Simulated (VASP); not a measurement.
# SnO (Romarchite): gap against volume and shear, part 2 of 4

How do the gap and the pressure of SnO (Romarchite) answer to a change of volume or shape? All runs use PBEsol. Left out of this account: 1 further run (self-consistent run: a reference on another mesh). The start is a cell from a database of measured crystal structures.

VASP 6.6.1; PBEsol; plane waves and PAW (Sn_d, O).

Still holding for the runs below: Spin-orbit coupling is off here; with elements this heavy it splits and shifts levels by tenths of an eV or more.

So far. Step 2 (Bands, cell as listed): There is no gap at this level.

**3. Bands, volume times 1.04**

The cell is expanded evenly, with fractional positions held.

INCAR

```
SYSTEM = SnO
PREC = Accurate
ENCUT = 520
EDIFF = 1E-06
NELM = 100
ISMEAR = -1
SIGMA = 0.05
LREAL = .FALSE.
ALGO = Normal
GGA = PS
NBANDS = 34
LORBIT = 11
LWAVE = .FALSE.
LCHARG = .FALSE.
KPAR = 4
```

POSCAR

```
SnO
1.0
    3.8485873114      0.0000000000      0.0000000000
    0.0000000000      3.8485873114      0.0000000000
    0.0000000000      0.0000000000      4.9045020420
Sn O
2 2
Direct
    0.5000000000      0.0000000000      0.2369000000
    0.0000000000      0.5000000000      0.7631000000
    0.0000000000      0.0000000000      0.0000000000
    0.5000000000      0.5000000000      0.0000000000
```

KPOINTS

```
Automatic mesh
0
Gamma
8 8 6
0 0 0
```

KPOINTS_OPT

```
Line mode
16
Line-mode
Reciprocal
  0.00000000   0.00000000   0.00000000 GAMMA
  0.00000000   0.50000000   0.00000000 X

  0.00000000   0.50000000   0.00000000 X
  0.50000000   0.50000000   0.00000000 M

  0.50000000   0.50000000   0.00000000 M
  0.00000000   0.00000000   0.00000000 GAMMA

  0.00000000   0.00000000   0.00000000 GAMMA
  0.00000000   0.00000000   0.50000000 Z

  0.00000000   0.00000000   0.50000000 Z
  0.00000000   0.50000000   0.50000000 R

  0.00000000   0.50000000   0.50000000 R
  0.50000000   0.50000000   0.50000000 A

  0.50000000   0.50000000   0.50000000 A
  0.00000000   0.00000000   0.50000000 Z

  0.00000000   0.50000000   0.00000000 X
  0.00000000   0.50000000   0.50000000 R

  0.50000000   0.50000000   0.00000000 M
  0.50000000   0.50000000   0.50000000 A
```

PAW data sets: Sn_d and O (PBE family, release 64).

Command:

```sh
$ mpirun -np 4 vasp_std
```

What it wrote:

```text
[banner, memory and clock lines left out]
running    4 mpi-ranks, on    1 nodes
 distrk:  each k-point on    1 cores,    4 groups
 distr:  one band on    1 cores,    1 groups

 POSCAR found type information on POSCAR SnO
 POSCAR found :  2 types and       4 ions
 [... a notice as in an earlier step ...]

 LDA part: xc-table for (Slater+PW92), standard interpolation
 POSCAR, INCAR and KPOINTS ok, starting setup
 FFT: planning ... GRIDC
 FFT: planning ... GRID_SOFT
 FFT: planning ... GRID
 WAVECAR not read
 entering main loop
       N       E                     dE             d eps       ncg     rms          rms(c)
DAV:   1     0.410214571899E+03    0.41021E+03   -0.18732E+04  4520   0.179E+03
DAV:   2     0.372416274687E+02   -0.37297E+03   -0.34998E+03  4104   0.492E+02
DAV:   3    -0.247895936357E+02   -0.62031E+02   -0.60847E+02  4710   0.155E+02
DAV:   4    -0.274332624588E+02   -0.26437E+01   -0.26381E+01  4810   0.350E+01
DAV:   5    -0.274950683586E+02   -0.61806E-01   -0.61795E-01  5170   0.570E+00    0.108E+01
DAV:   6    -0.242965300318E+02    0.31985E+01   -0.12342E+01  6584   0.362E+01    0.495E+00
DAV:   7    -0.242300172211E+02    0.66513E-01   -0.17673E+00  4872   0.682E+00    0.240E+00
DAV:   8    -0.241998407929E+02    0.30176E-01   -0.25314E-01  4492   0.273E+00    0.706E-01
DAV:   9    -0.241923530261E+02    0.74878E-02   -0.25844E-02  6610   0.146E+00    0.225E-01
DAV:  10    -0.241931822967E+02   -0.82927E-03   -0.47296E-03  5616   0.580E-01    0.103E-01
DAV:  11    -0.241929908762E+02    0.19142E-03   -0.10368E-03  6300   0.267E-01    0.177E-02
DAV:  12    -0.241930010644E+02   -0.10188E-04   -0.12850E-04  4426   0.636E-02    0.167E-02
DAV:  13    -0.241930005292E+02    0.53525E-06   -0.83817E-06  5470   0.212E-02
   1 F= -.24193001E+02 E0= -.24192601E+02  d E =-.798527E-03
 Start KPOINTS_OPT (optional k-point list driver)
k-point batch [1-60\144]
       N       E                     dE             ncg
DAV:   1     0.667323703113E+04   -0.36012E+05     4518
DAV:   2    -0.150699046893E+05   -0.21743E+05     4112
DAV:   3    -0.186636588840E+05   -0.35938E+04     4708
DAV:   4    -0.188186693726E+05   -0.15501E+03     4864
DAV:   5    -0.188222830110E+05   -0.36136E+01     5374
DAV:   6    -0.188224147632E+05   -0.13175E+00     5248
DAV:   7    -0.188224220718E+05   -0.73086E-02     6062
DAV:   8    -0.188224221077E+05   -0.35875E-04     4628
DAV:   9    -0.188224221083E+05   -0.59548E-06     3432
[...]
k-point batch [121-144\144]
       N       E                     dE             ncg
DAV:   1     0.451787686127E+05   -0.31242E+05     1826
DAV:   2     0.365329870628E+05   -0.86458E+04     1632
DAV:   3     0.350743334284E+05   -0.14587E+04     1926
DAV:   4     0.350117287682E+05   -0.62605E+02     1920
DAV:   5     0.350102769666E+05   -0.14518E+01     2068
DAV:   6     0.350102208609E+05   -0.56106E-01     2030
DAV:   7     0.350102180507E+05   -0.28102E-02     2334
DAV:   8     0.350102180345E+05   -0.16173E-04     1808
DAV:   9     0.350102180343E+05   -0.22454E-06     1314
```

The job ended after 59 s (4 MPI ranks of AMD EPYC 9R14 (Zen 4), shared host; peak memory 1.2 GiB).

From OUTCAR (step 3):

```text
  LATTYP: Found a simple tetragonal cell.
 ALAT       =     3.8485873114
 C/A-ratio  =     1.2743642394

 Found     60 irreducible k-points:

   dimension x,y,z NGX =    30 NGY =   30 NGZ =   36
   dimension x,y,z NGXF=    60 NGYF=   60 NGZF=   72

   ENCUT  =  520.0 eV  38.22 Ry    6.18 a.u.   7.16  7.16  9.12*2*pi/ulx,y,z

   NELECT =      40.0000    total number of electrons

 E-fermi :   6.6046

 k-point     1 :       0.0000    0.0000    0.0000
  band No.  band energies     occupation
    ...
     16       0.4873      2.00000
     17       3.2305      2.00000
     18       3.5237      2.00000
     19       3.5237      2.00000
     20       6.4746      1.86158
     21       8.4556      0.00000
     22      10.7551      0.00000
     23      11.1763      0.00000
     24      11.1763      0.00000
     25      12.0936      0.00000
    ...

 k-point     2 :       0.1250    0.0000    0.0000
  band No.  band energies     occupation
    ...
     16       0.5874      2.00000
     17       2.9979      2.00000
     18       3.3866      2.00000
     19       3.3904      2.00000
     20       6.4714      1.86981
     21       8.9104      0.00000
     22      10.0362      0.00000
     23      11.1908      0.00000
     24      11.2710      0.00000
     25      11.7042      0.00000
    ...

  Total       -1.3331896     -1.3331896     -1.1015323      0.0000000     -0.0000000      0.0000000
  in kB      -29.4038969    -29.4038969    -24.2946263      0.0000000     -0.0000000      0.0000000
  external PRESSURE =     -27.7008067 kB  Pullay stress =       0.0000000 kB

  energy-cutoff  :      520.00
  volume of cell :       72.64
      direct lattice vectors                 reciprocal lattice vectors
     3.848587311  0.000000000  0.000000000     0.259835602  0.000000000  0.000000000
     0.000000000  3.848587311  0.000000000     0.000000000  0.259835602  0.000000000
     0.000000000  0.000000000  4.904502042     0.000000000  0.000000000  0.203894298

 POSITION                                       TOTAL-FORCE (eV/Angst)
 -----------------------------------------------------------------------------------
      1.92429      0.00000      1.16188        -0.000000      0.000000     -0.235840
      0.00000      1.92429      3.74263         0.000000      0.000000      0.235840
      0.00000      0.00000      0.00000         0.000000     -0.000000      0.000000
      1.92429      1.92429      0.00000         0.000000      0.000000      0.000000
 -----------------------------------------------------------------------------------
    total drift:                                0.000000      0.000000      0.000000

  FREE ENERGIE OF THE ION-ELECTRON SYSTEM (eV)
  ---------------------------------------------------
  free  energy   TOTEN  =       -24.1930005292 eV

  energy  without entropy=      -24.1922020020  energy(sigma->0) =      -24.19260127

 total charge
# of ion       s       p       d       tot
------------------------------------------
    1        1.255   0.774  10.068  12.098
    2        1.255   0.774  10.068  12.098
    3        1.572   3.401   0.000   4.973
    4        1.572   3.401   0.000   4.973
--------------------------------------------------
tot          5.655   8.350  20.136  34.141

[... 4 parts as in an earlier step ...]

[... 6 further parts left out ...]
```

This step gave:

```yaml
electronic_steps: 13
free_energy_toten: -24.19 eV
energy_at_zero_smearing: -24.19 eV
fermi_energy: 6.605 eV
pressure: -2.770 GPa
metallic: no
least_gap_on_mesh_and_path: 0.1746 eV
least_direct_gap_on_mesh_and_path: 1.940 eV
valence_top_at_k: 0.06667, 0.06667, 0
conduction_bottom_at_k: 0.5, 0.5, 0
least_direct_gap_at_k: 0, 0, 0.1333
```

Electronic bands along the path, in eV, zero at the valence-band top; v1 is the highest filled band, c1 the lowest empty one:

| point | v4 | v3 | v2 | v1 | c1 | c2 | c3 | c4 |
| --- | --- | --- | --- | --- | --- | --- | --- | --- |
| Γ | -3.26 | -2.96 | -2.96 | -0.01 | 1.97 | 4.27 | 4.69 | 4.69 |
| 0.47 of the way | -3.84 | -3.42 | -3.31 | -0.33 | 2.85 | 3.21 | 4.72 | 5.01 |
| X | -4.60 | -4.60 | -2.53 | -2.53 | 3.11 | 3.11 | 5.84 | 5.84 |
| 0.47 of the way | -3.43 | -3.43 | -2.28 | -2.28 | 2.03 | 2.03 | 4.81 | 4.81 |
| M | -2.31 | -2.31 | -1.80 | -1.80 | 0.17 | 0.17 | 4.42 | 4.42 |
| 0.53 of the way | -4.11 | -3.94 | -2.61 | -0.53 | 2.17 | 3.25 | 4.06 | 4.31 |
| Γ | -3.26 | -2.96 | -2.96 | -0.01 | 1.97 | 4.27 | 4.69 | 4.69 |
| 0.47 of the way | -3.29 | -2.97 | -2.97 | -0.53 | 1.60 | 3.64 | 3.64 | 4.22 |
| Z | -3.23 | -2.98 | -2.98 | -2.03 | 1.61 | 3.00 | 3.00 | 3.63 |
| 0.47 of the way | -3.77 | -3.42 | -1.90 | -1.56 | 1.43 | 2.68 | 3.56 | 5.64 |
| R | -4.57 | -4.57 | -1.61 | -1.61 | 2.53 | 2.53 | 5.38 | 5.38 |
| 0.47 of the way | -3.22 | -3.22 | -1.94 | -1.94 | 2.75 | 2.75 | 3.79 | 3.79 |
| A | -2.57 | -2.57 | -2.31 | -2.31 | 2.42 | 2.42 | 3.91 | 3.91 |
| 0.47 of the way | -4.16 | -2.55 | -1.91 | -1.89 | 1.74 | 2.69 | 3.66 | 5.30 |
| Z | -3.23 | -2.98 | -2.98 | -2.03 | 1.61 | 3.00 | 3.00 | 3.63 |
| jump to X | -4.60 | -4.60 | -2.53 | -2.53 | 3.11 | 3.11 | 5.84 | 5.84 |
| 0.47 of the way | -4.59 | -4.59 | -2.09 | -2.09 | 2.84 | 2.84 | 5.62 | 5.62 |
| R | -4.57 | -4.57 | -1.61 | -1.61 | 2.53 | 2.53 | 5.38 | 5.38 |
| jump to M | -2.31 | -2.31 | -1.80 | -1.80 | 0.17 | 0.17 | 4.42 | 4.42 |
| 0.47 of the way | -2.31 | -2.31 | -2.17 | -2.17 | 0.91 | 0.91 | 4.97 | 4.97 |
| A | -2.57 | -2.57 | -2.31 | -2.31 | 2.42 | 2.42 | 3.91 | 3.91 |

Of the projections kept (Sn, O), the largest for each band there; the rest of the weight can lie on other orbitals:

| point | v4 | v3 | v2 | v1 | c1 | c2 | c3 | c4 |
| --- | --- | --- | --- | --- | --- | --- | --- | --- |
| Γ | O 0.92 | O 0.89 | O 0.89 | Sn 0.57 | Sn 0.79 | Sn 0.91 | Sn 0.72 | Sn 0.72 |
| X | O 0.79 | O 0.79 | Sn 0.55 | Sn 0.55 | Sn 0.61 | Sn 0.61 | Sn 0.81 | Sn 0.81 |
| M | O 0.96 | O 0.96 | Sn 0.73 | Sn 0.73 | Sn 0.86 | Sn 0.86 | Sn 0.93 | Sn 0.93 |
| Γ | O 0.92 | O 0.89 | O 0.89 | Sn 0.57 | Sn 0.79 | Sn 0.91 | Sn 0.72 | Sn 0.72 |
| Z | Sn 0.82 | O 0.88 | O 0.88 | O 0.70 | Sn 0.91 | Sn 0.93 | Sn 0.93 | Sn 0.89 |
| R | O 0.80 | O 0.80 | O 0.58 | O 0.58 | O 0.51 | O 0.51 | Sn 0.88 | Sn 0.88 |

Force by atom:

| atom | x (eV/Å) | y (eV/Å) | z (eV/Å) | size |
| --- | --- | --- | --- | --- |
| Sn1 | 0.000 | 0.000 | -0.236 | 0.236 |
| Sn2 | 0.000 | 0.000 | 0.236 | 0.236 |
| O3 | 0.000 | 0.000 | 0.000 | 0.000 |
| O4 | 0.000 | 0.000 | 0.000 | 0.000 |

The gap is 0.17 eV, indirect. The pressure is -2.77 GPa.

**4. Bands, volume times 1.08**

The cell is expanded evenly, with fractional positions held.

INCAR is that of step 3.

POSCAR

```
SnO
1.0
    3.8973087786      0.0000000000      0.0000000000
    0.0000000000      3.8973087786      0.0000000000
    0.0000000000      0.0000000000      4.9665909376
Sn O
2 2
Direct
    0.5000000000      0.0000000000      0.2369000000
    0.0000000000      0.5000000000      0.7631000000
    0.0000000000      0.0000000000      0.0000000000
    0.5000000000      0.5000000000      0.0000000000
```

KPOINTS is that of step 3.

KPOINTS_OPT is that of step 3.

Command:

```sh
$ mpirun -np 4 vasp_std
```

What it wrote:

```text
[... set-up lines as in an earlier step ...]
 entering main loop
       N       E                     dE             d eps       ncg     rms          rms(c)
DAV:   1     0.408199882274E+03    0.40820E+03   -0.18678E+04  4492   0.175E+03
DAV:   2     0.377131081580E+02   -0.37049E+03   -0.34621E+03  4152   0.487E+02
DAV:   3    -0.247358944892E+02   -0.62449E+02   -0.61257E+02  4738   0.155E+02
DAV:   4    -0.274357320268E+02   -0.26998E+01   -0.26939E+01  4792   0.351E+01
DAV:   5    -0.274998173610E+02   -0.64085E-01   -0.64076E-01  5238   0.577E+00    0.108E+01
DAV:   6    -0.242596900091E+02    0.32401E+01   -0.13153E+01  6592   0.371E+01    0.513E+00
DAV:   7    -0.241612488538E+02    0.98441E-01   -0.19309E+00  4884   0.696E+00    0.241E+00
DAV:   8    -0.241278975901E+02    0.33351E-01   -0.27005E-01  4514   0.278E+00    0.702E-01
DAV:   9    -0.241206352282E+02    0.72624E-02   -0.26134E-02  6458   0.135E+00    0.230E-01
DAV:  10    -0.241214998600E+02   -0.86463E-03   -0.49860E-03  5514   0.594E-01    0.110E-01
DAV:  11    -0.241212919077E+02    0.20795E-03   -0.12587E-03  6330   0.272E-01    0.218E-02
DAV:  12    -0.241212981505E+02   -0.62427E-05   -0.14604E-04  4740   0.727E-02    0.159E-02
DAV:  13    -0.241212977758E+02    0.37463E-06   -0.93364E-06  5472   0.234E-02
   1 F= -.24121298E+02 E0= -.24121119E+02  d E =-.357077E-03
 Start KPOINTS_OPT (optional k-point list driver)
k-point batch [1-60\144]
       N       E                     dE             ncg
DAV:   1     0.563368126829E+04   -0.37336E+05     4588
DAV:   2    -0.158618805686E+05   -0.21496E+05     4120
DAV:   3    -0.194785510081E+05   -0.36167E+04     4696
DAV:   4    -0.196368448143E+05   -0.15829E+03     4786
DAV:   5    -0.196405517057E+05   -0.37069E+01     5374
DAV:   6    -0.196406847538E+05   -0.13305E+00     5290
DAV:   7    -0.196406914694E+05   -0.67156E-02     5974
DAV:   8    -0.196406915072E+05   -0.37776E-04     4642
DAV:   9    -0.196406915078E+05   -0.61429E-06     3458
[...]
k-point batch [121-144\144]
       N       E                     dE             ncg
DAV:   1     0.452262307246E+05   -0.31568E+05     1814
DAV:   2     0.366291735362E+05   -0.85971E+04     1664
DAV:   3     0.351883683810E+05   -0.14408E+04     1958
DAV:   4     0.351266643287E+05   -0.61704E+02     1862
DAV:   5     0.351252429121E+05   -0.14214E+01     2054
DAV:   6     0.351251844920E+05   -0.58420E-01     2026
DAV:   7     0.351251815045E+05   -0.29875E-02     2324
DAV:   8     0.351251814883E+05   -0.16209E-04     1860
DAV:   9     0.351251814881E+05   -0.20668E-06     1266
```

Run time: 65 s. Hardware: 4 MPI ranks; peak memory 1.2 GiB; 4.2 min of CPU time.

OUTCAR, selected parts (step 4):

```text
  LATTYP: Found a simple tetragonal cell.
 ALAT       =     3.8973087786
 C/A-ratio  =     1.2743642395

 Found     60 irreducible k-points:

   dimension x,y,z NGX =    30 NGY =   30 NGZ =   40
   dimension x,y,z NGXF=    60 NGYF=   60 NGZF=   80

   ENCUT  =  520.0 eV  38.22 Ry    6.18 a.u.   7.25  7.25  9.23*2*pi/ulx,y,z

   NELECT =      40.0000    total number of electrons

 E-fermi :   6.1206

 k-point     1 :       0.0000    0.0000    0.0000
  band No.  band energies     occupation
    ...
     16       0.3244      2.00000
     17       2.9583      2.00000
     18       3.2465      2.00000
     19       3.2465      2.00000
     20       5.9345      1.95278
     21       7.8669      0.00000
     22      10.2508      0.00000
     23      10.6214      0.00000
     24      10.6214      0.00000
     25      11.5083      0.00000
    ...

 k-point     2 :       0.1250    0.0000    0.0000
  band No.  band energies     occupation
    ...
     16       0.4207      2.00000
     17       2.7355      2.00000
     18       3.1149      2.00000
     19       3.1182      2.00000
     20       5.9287      1.95782
     21       8.3125      0.00000
     22       9.5361      0.00000
     23      10.6881      0.00000
     24      10.7115      0.00000
     25      11.1236      0.00000
    ...

  Total       -2.8490668     -2.8490668     -2.2958195      0.0000000      0.0000000      0.0000000
  in kB      -60.5097259    -60.5097259    -48.7596190      0.0000000      0.0000000      0.0000000
  external PRESSURE =     -56.5930236 kB  Pullay stress =       0.0000000 kB

  energy-cutoff  :      520.00
  volume of cell :       75.44
      direct lattice vectors                 reciprocal lattice vectors
     3.897308779  0.000000000  0.000000000     0.256587316  0.000000000  0.000000000
     0.000000000  3.897308779  0.000000000     0.000000000  0.256587316  0.000000000
     0.000000000  0.000000000  4.966590938     0.000000000  0.000000000  0.201345352

 POSITION                                       TOTAL-FORCE (eV/Angst)
 -----------------------------------------------------------------------------------
      1.94865      0.00000      1.17659        -0.000000      0.000000     -0.699955
      0.00000      1.94865      3.79001         0.000000      0.000000      0.699955
      0.00000      0.00000      0.00000         0.000000     -0.000000     -0.000000
      1.94865      1.94865      0.00000        -0.000000      0.000000     -0.000000
 -----------------------------------------------------------------------------------
    total drift:                                0.000000      0.000000     -0.000000

  FREE ENERGIE OF THE ION-ELECTRON SYSTEM (eV)
  ---------------------------------------------------
  free  energy   TOTEN  =       -24.1212977758 eV

  energy  without entropy=      -24.1209406990  energy(sigma->0) =      -24.12111924

 total charge
# of ion       s       p       d       tot
------------------------------------------
    1        1.262   0.745  10.054  12.061
    2        1.262   0.745  10.054  12.061
    3        1.572   3.380   0.000   4.952
    4        1.572   3.380   0.000   4.952
--------------------------------------------------
tot          5.668   8.250  20.108  34.026

[... 4 parts as in an earlier step ...]

[... 6 further parts left out ...]
```

This step gave:

- free energy (TOTEN): -24.12 eV
- energy at zero smearing: -24.12 eV
- Fermi energy: 6.121 eV
- pressure: -5.659 GPa
- least gap on mesh and path: 0.3000 eV
- least direct gap on mesh and path: 1.918 eV
- least direct gap at k: 0, 0, 0.1

The electronic bands at the labelled points (eV, zero at the valence-band top; v1 is the highest filled band, c1 the lowest empty one):

| point | v4 | v3 | v2 | v1 | c1 | c2 | c3 | c4 |
| --- | --- | --- | --- | --- | --- | --- | --- | --- |
| Γ | -2.99 | -2.70 | -2.70 | -0.01 | 1.92 | 4.31 | 4.68 | 4.68 |
| 0.47 of the way | -3.55 | -3.13 | -3.04 | -0.30 | 2.89 | 3.14 | 4.68 | 4.98 |
| X | -4.28 | -4.28 | -2.34 | -2.34 | 3.07 | 3.07 | 5.76 | 5.76 |
| 0.53 of the way | -2.97 | -2.97 | -2.06 | -2.06 | 1.77 | 1.77 | 4.72 | 4.72 |
| M | -2.07 | -2.07 | -1.73 | -1.73 | 0.30 | 0.30 | 4.47 | 4.47 |
| 0.47 of the way | -3.96 | -3.56 | -2.30 | -0.70 | 1.90 | 2.88 | 4.15 | 4.51 |
| Γ | -2.99 | -2.70 | -2.70 | -0.01 | 1.92 | 4.31 | 4.68 | 4.68 |
| 0.53 of the way | -3.02 | -2.71 | -2.71 | -0.68 | 1.61 | 3.54 | 3.54 | 4.11 |
| Z | -3.05 | -2.71 | -2.71 | -1.83 | 1.67 | 3.07 | 3.07 | 3.62 |
| 0.53 of the way | -3.63 | -3.26 | -1.69 | -1.42 | 1.49 | 2.89 | 3.76 | 5.81 |
| R | -4.24 | -4.24 | -1.47 | -1.47 | 2.53 | 2.53 | 5.34 | 5.34 |
| 0.47 of the way | -2.95 | -2.95 | -1.81 | -1.81 | 2.75 | 2.75 | 3.82 | 3.82 |
| A | -2.45 | -2.45 | -2.07 | -2.07 | 2.51 | 2.51 | 3.85 | 3.85 |
| 0.47 of the way | -3.85 | -2.30 | -1.83 | -1.72 | 1.81 | 2.77 | 3.61 | 5.30 |
| Z | -3.05 | -2.71 | -2.71 | -1.83 | 1.67 | 3.07 | 3.07 | 3.62 |
| jump to X | -4.28 | -4.28 | -2.34 | -2.34 | 3.07 | 3.07 | 5.76 | 5.76 |
| 0.53 of the way | -4.26 | -4.26 | -1.83 | -1.83 | 2.76 | 2.76 | 5.52 | 5.52 |
| R | -4.24 | -4.24 | -1.47 | -1.47 | 2.53 | 2.53 | 5.34 | 5.34 |
| jump to M | -2.07 | -2.07 | -1.73 | -1.73 | 0.30 | 0.30 | 4.47 | 4.47 |
| 0.53 of the way | -2.15 | -2.15 | -2.07 | -2.07 | 1.22 | 1.22 | 5.07 | 5.07 |
| A | -2.45 | -2.45 | -2.07 | -2.07 | 2.51 | 2.51 | 3.85 | 3.85 |

Of the projections kept (Sn, O), the largest for each band there; the rest of the weight can lie on other orbitals:

| point | v4 | v3 | v2 | v1 | c1 | c2 | c3 | c4 |
| --- | --- | --- | --- | --- | --- | --- | --- | --- |
| Γ | O 0.93 | O 0.89 | O 0.89 | Sn 0.55 | Sn 0.80 | Sn 0.93 | Sn 0.72 | Sn 0.72 |
| X | O 0.80 | O 0.80 | Sn 0.53 | Sn 0.53 | Sn 0.61 | Sn 0.61 | Sn 0.80 | Sn 0.80 |
| M | O 0.97 | O 0.97 | Sn 0.71 | Sn 0.71 | Sn 0.86 | Sn 0.86 | Sn 0.91 | Sn 0.91 |
| Γ | O 0.93 | O 0.89 | O 0.89 | Sn 0.55 | Sn 0.80 | Sn 0.93 | Sn 0.72 | Sn 0.72 |
| Z | O 0.92 | O 0.89 | O 0.89 | O 0.71 | Sn 0.91 | Sn 0.93 | Sn 0.93 | Sn 0.89 |
| R | O 0.80 | O 0.80 | O 0.59 | O 0.59 | O 0.52 | O 0.52 | Sn 0.87 | Sn 0.87 |

Force by atom:

| atom | x (eV/Å) | y (eV/Å) | z (eV/Å) | size |
| --- | --- | --- | --- | --- |
| Sn1 | 0.000 | 0.000 | -0.700 | 0.700 |
| Sn2 | 0.000 | 0.000 | 0.700 | 0.700 |
| O3 | 0.000 | 0.000 | 0.000 | 0.000 |
| O4 | 0.000 | 0.000 | 0.000 | 0.000 |

The gap is 0.30 eV, indirect. The pressure is -5.66 GPa.

(Part 2 of 4 ends here.)

[Lines on the potential files, build, host, timing and source positions are cut from VASP's logs without a mark.]

[Logs are printed without paths, hosts, clocks, repeated set-up lines and the standing remarks that a program may print on its own settings, such as how far it seeks lower states.]

[Hosts, paths, dates, database ids (printed as entryN), source tags and the programs' standing remarks are cut or masked in the printed files.]

[A measured line is paired with the nearest computed mode of its activity, which favours agreement.]

[In band tables of VASP the shares of atoms and orbitals are scaled to a sum of 1 inside the atoms' spheres.]
